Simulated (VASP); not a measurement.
# YBRh3 (Pm-3m) in VASP: notebook, part 2 of 2

VASP 6.6.1. Earlier steps stand in the parts before.

### Step 3. Single point, r2SCAN

This run uses another cell than the first one, of 15.15 Å³/atom.

POSCAR

```
YBRh3
1.0
    4.2313683600      0.0000000000      0.0000000000
    0.0000000000      4.2313683600      0.0000000000
    0.0000000000      0.0000000000      4.2313683600
Y B Rh
1 1 3
Direct
    0.0000000000      0.0000000000      0.0000000000
    0.5000000000      0.5000000000      0.5000000000
    0.0000000000      0.5000000000      0.5000000000
    0.5000000000      0.0000000000      0.5000000000
    0.5000000000      0.5000000000      0.0000000000
```

INCAR.step1

```
SYSTEM = YBRh3
ALGO     = Normal         ! electronic algorithm
EDIFF    = 1E-4           ! SCF threshold, eV
ENCUT    = 520            ! plane-wave cutoff, eV
GGA      = PE             ! functional
ISMEAR   = -1             ! smearing method
LASPH    = .True.         ! aspherical terms in the spheres
LCHARG   = .False.        ! write CHGCAR
LREAL    = .False.        ! projectors in reciprocal space
LWAVE    = .True.         ! write WAVECAR
NBANDS   = 38             ! bands
NELM     = 100            ! most SCF steps
PREC     = Accurate       ! precision mode
SIGMA    = 0.1            ! smearing width, eV
```

INCAR.step2

```
SYSTEM = YBRh3
ALGO     = Normal         ! electronic algorithm
EDIFF    = 1E-7           ! SCF threshold, eV
ENCUT    = 520            ! plane-wave cutoff, eV
ISIF     = 2              ! what is computed and relaxed
ISMEAR   = -1             ! smearing method
ISTART   = 1            
LASPH    = .True.         ! aspherical terms in the spheres
LCHARG   = .False.        ! write CHGCAR
LMIXTAU  = .True.       
LREAL    = .False.        ! projectors in reciprocal space
LWAVE    = .False.        ! write WAVECAR
METAGGA  = R2SCAN         ! meta-GGA
NBANDS   = 38             ! bands
NELM     = 100            ! most SCF steps
PREC     = Accurate       ! precision mode
SIGMA    = 0.1            ! smearing width, eV
```

KPOINTS

```
k-points
0
Gamma
  8 8 8
  0 0 0
```

Potentials or basis: VASP PAW PBE potentials, release 64 (Y_sv, B, Rh_pv).

Command:

```console
cat potpaw_PBE.64/Y_sv/POTCAR potpaw_PBE.64/B/POTCAR potpaw_PBE.64/Rh_pv/POTCAR > POTCAR
cp INCAR.step1 INCAR
mpirun -np 1 vasp_std > vasp.out
cp INCAR.step2 INCAR
mpirun -np 1 vasp_std > vasp.out
```

OUTCAR:

```text
SYSTEM = YBRh3
   EDIFF = 1E-7
   ENCUT = 520
   ISIF = 2
   ISMEAR = -1
   ISTART = 1
   LASPH = .True.
   LREAL = .False.
   METAGGA = R2SCAN
   NELM = 100
   PREC = Accurate

 ion  position               nearest neighbor table
   1  0.000  0.000  0.000-   3 2.99   4 2.99   5 2.99   3 2.99   4 2.99   3 2.99   5 2.99   3 2.99
                             4 2.99   5 2.99   4 2.99   5 2.99
   2  0.500  0.500  0.500-   3 2.12   4 2.12   5 2.12   5 2.12   4 2.12   3 2.12
   3  0.000  0.500  0.500-   2 2.12   2 2.12   4 2.99   5 2.99   1 2.99   5 2.99   1 2.99   4 2.99
                             1 2.99   1 2.99   4 2.99   5 2.99   5 2.99   4 2.99
   4  0.500  0.000  0.500-   2 2.12   2 2.12   3 2.99   5 2.99   1 2.99   5 2.99   1 2.99   3 2.99
                             5 2.99   5 2.99   1 2.99   3 2.99   1 2.99   3 2.99
   5  0.500  0.500  0.000-   2 2.12   2 2.12   3 2.99   4 2.99   1 2.99   3 2.99   4 2.99   1 2.99
                             4 2.99   4 2.99   1 2.99   3 2.99   3 2.99   1 2.99

  LATTYP: Found a simple cubic cell.
 ALAT       =     4.2313683600

  Lattice vectors:

 A1 = (   4.2313683600,   0.0000000000,   0.0000000000)
 A2 = (   0.0000000000,   4.2313683600,   0.0000000000)
[... 178 lines left out ...]
  free energy    TOTEN  =      -104.20809079 eV

  energy without entropy =     -104.10361417  energy(sigma->0) =     -104.15585248

 E-fermi :   7.8635     XC(G=0): -13.4017

 val. band max:        7.8612686000   @ k =   0.3750   0.3750   0.2500
 cond. band min:       7.8642702131   @ k =   0.5000   0.5000   0.3750
 fundamental gap:      0.0030016131
 Fermi energy:         7.8634651933

 k-point     1 :       0.0000    0.0000    0.0000
  band No.  band energies     occupation
      1     -39.8883      2.00000
      2     -39.8883      2.00000
      3     -39.8883      2.00000
      4     -39.4169      2.00000
      5     -39.4169      2.00000
      6     -39.4169      2.00000
[... 973 lines left out ...]
     37      13.3784      0.00000
     38      14.2790      0.00000

 [... further k-points ...]
[... 5 lines left out ...]
  --------------------------------------------------------------------------------------
  -------------------------------------------------------------------------------------
  Total       -3.1514077     -3.1514077     -3.1514077      0.0000000     -0.0000000      0.0000000
  in kB      -66.6457834    -66.6457834    -66.6457834      0.0000000     -0.0000000      0.0000000
  external PRESSURE =     -66.6457834 kB  Pullay stress =       0.0000000 kB

 VOLUME and BASIS-vectors are now :
 -----------------------------------------------------------------------------
  energy-cutoff  :      520.00
  volume of cell :       75.76
      direct lattice vectors                 reciprocal lattice vectors
     4.231368360  0.000000000  0.000000000     0.236330169  0.000000000  0.000000000
     0.000000000  4.231368360  0.000000000     0.000000000  0.236330169  0.000000000
     0.000000000  0.000000000  4.231368360     0.000000000  0.000000000  0.236330169

 POSITION                                       TOTAL-FORCE (eV/Angst)
 -----------------------------------------------------------------------------------
      0.00000      0.00000      0.00000         0.000000      0.000000      0.000000
      2.11568      2.11568      2.11568         0.000000      0.000000      0.000000
      0.00000      2.11568      2.11568         0.000000      0.000000      0.000000
      2.11568      0.00000      2.11568         0.000000      0.000000      0.000000
      2.11568      2.11568      0.00000         0.000000      0.000000      0.000000
 -----------------------------------------------------------------------------------
    total drift:                                0.000000     -0.000000     -0.000000

  FREE ENERGIE OF THE ION-ELECTRON SYSTEM (eV)
  ---------------------------------------------------
  free  energy   TOTEN  =      -104.2080907949 eV

  energy  without entropy=     -104.1036141740  energy(sigma->0) =     -104.15585248
```

OSZICAR.step1:

```text
N       E                     dE             d eps       ncg     rms          rms(c)
DAV:   1     0.635758184806E+03    0.63576E+03   -0.35163E+04  2668   0.167E+03
DAV:   2    -0.157008300062E+02   -0.65146E+03   -0.63342E+03  2828   0.504E+02
DAV:   3    -0.407645518846E+02   -0.25064E+02   -0.24501E+02  3274   0.969E+01
DAV:   4    -0.416412198644E+02   -0.87667E+00   -0.87306E+00  3664   0.139E+01
DAV:   5    -0.416519367600E+02   -0.10717E-01   -0.10715E-01  3192   0.152E+00    0.399E+01
DAV:   6    -0.392391352339E+02    0.24128E+01   -0.12851E+01  2964   0.216E+01    0.172E+01
DAV:   7    -0.390174561900E+02    0.22168E+00   -0.34515E+00  3022   0.112E+01    0.169E+01
DAV:   8    -0.388558120466E+02    0.16164E+00   -0.83117E-01  3264   0.539E+00    0.496E+00
DAV:   9    -0.388565085942E+02   -0.69655E-03   -0.30798E-02  3432   0.942E-01    0.673E-01
DAV:  10    -0.388545587462E+02    0.19498E-02   -0.75111E-03  2916   0.497E-01    0.259E-01
DAV:  11    -0.388546117039E+02   -0.52958E-04   -0.13841E-03  3038   0.180E-01    0.206E-01
DAV:  12    -0.388545783841E+02    0.33320E-04   -0.11080E-04  1922   0.640E-02
   1 F= -.38854578E+02 E0= -.38800127E+02  d E =-.108902E+00
```

Run time: 3.5 min. Hardware: 1 thread of Intel Xeon Platinum 8488C (Sapphire Rapids), shared host; peak memory 0.26 GiB.

What came out:

- Free energy: -104.2081 eV
- Pressure: -6.7 GPa
- Band gap on the k mesh: zero (an odd number of electrons rules out a gap without spin polarisation)

Caveat: the cell stands under tension; the PAW data sets were made with another functional, which shifts forces and pressure a little.

### Step 4. Single point, r2SCAN

This run uses another cell than the first one, of 15.44 Å³/atom.

POSCAR: that of step 3 with these lines changed.

```diff
@@ -2,5 +2,5 @@
 1.0
-    4.2313683600      0.0000000000      0.0000000000
-    0.0000000000      4.2313683600      0.0000000000
-    0.0000000000      0.0000000000      4.2313683600
+    4.2583204800      0.0000000000      0.0000000000
+    0.0000000000      4.2583204800      0.0000000000
+    0.0000000000      0.0000000000      4.2583204800
 Y B Rh
```

INCAR.step1

```
SYSTEM = YBRh3
  PREC = Accurate
  ENCUT = 520
  ISMEAR = -1
  SIGMA = 0.1
  LREAL = .FALSE.
  LASPH = .TRUE.
  NELM = 60
  NBANDS = 38
  GGA = PE
  ALGO = Normal
  EDIFF = 1E-4
  LWAVE = .TRUE.
  LCHARG = .FALSE.
```

INCAR.step2

```
SYSTEM = YBRh3
  PREC = Accurate
  ENCUT = 520
  EDIFF = 1E-6
  ISMEAR = -1
  SIGMA = 0.1
  LREAL = .FALSE.
  LASPH = .TRUE.
  NELM = 60
  ALGO = Normal
  ISIF = 2
  LWAVE = .FALSE.
  LCHARG = .FALSE.
  METAGGA = R2SCAN
  LMIXTAU = .TRUE.
  NBANDS = 38
  ISTART = 1
```

KPOINTS

```
regular mesh
0
G
  8 8 8
  0 0 0
```

Command:

```console
cat potpaw_PBE.64/Y_sv/POTCAR potpaw_PBE.64/B/POTCAR potpaw_PBE.64/Rh_pv/POTCAR > POTCAR
cp INCAR.step1 INCAR
mpirun -np 1 vasp_std > vasp.out
cp INCAR.step2 INCAR
mpirun -np 1 vasp_std > vasp.out
```

Run time: 2.8 min. Hardware: 1 thread of Intel Xeon Platinum 8488C (Sapphire Rapids), shared host; peak memory 0.26 GiB.

It converged, with:

| Item | Value |
| --- | --- |
| Free energy | -104.1342 eV |
| Pressure | -9.7 GPa |
| Band gap on the k mesh | zero (an odd number of electrons rules out a gap without spin polarisation) |

Levels at points of the mesh, in eV from the Fermi level:
```csv
k point,band 25,band 26,band 27,band 28,band 29,band 30,band 31,band 32,band 33,band 34
"(0.00, 0.00, 0.00)",-1.29,-0.63,-0.63,-0.63,0.23,0.28,0.28,0.28,3.76,3.76
"(0.50, 0.00, 0.00)",-1.50,-1.39,-1.18,-1.18,-0.72,0.28,1.92,1.92,3.30,3.92
"(0.50, 0.50, 0.00)",-2.17,-2.15,-1.35,-1.05,-0.94,-0.41,1.48,1.48,3.28,3.28
"(0.50, 0.50, 0.50)",-1.27,-1.27,0.11,0.11,0.11,1.47,1.47,1.47,2.22,2.22
```

Caveat: the cell stands under tension; the PAW data sets were made with another functional, which shifts forces and pressure a little.

### Step 5. Summary

| task | cell | gap on the mesh (eV) | pressure (GPa) |
| --- | --- | --- | --- |
| relaxation of the atoms | atoms relaxed from a = 4.120 Å, 5 atoms | none | 9.3 |
| single point | a = 4.231 Å, 5 atoms | none | -6.7 |
| single point | a = 4.258 Å, 5 atoms | none | -9.7 |

Alike in all rows: level r2SCAN; potentials or basis VASP PAW PBE potentials, release 64 (Y_sv, B, Rh_pv); no spin polarisation; k mesh 8 × 8 × 8; cutoff (eV) 520; smearing fermi-dirac 0.1 eV.

Caveats: the PAW data sets were made with another functional, which shifts forces and pressure a little; the cell stands under tension (at least some runs); the relaxation stopped at its first step, so nothing moved (at least some runs).

Total energies depend on the potentials used, so only differences within one code and one set of settings carry meaning.
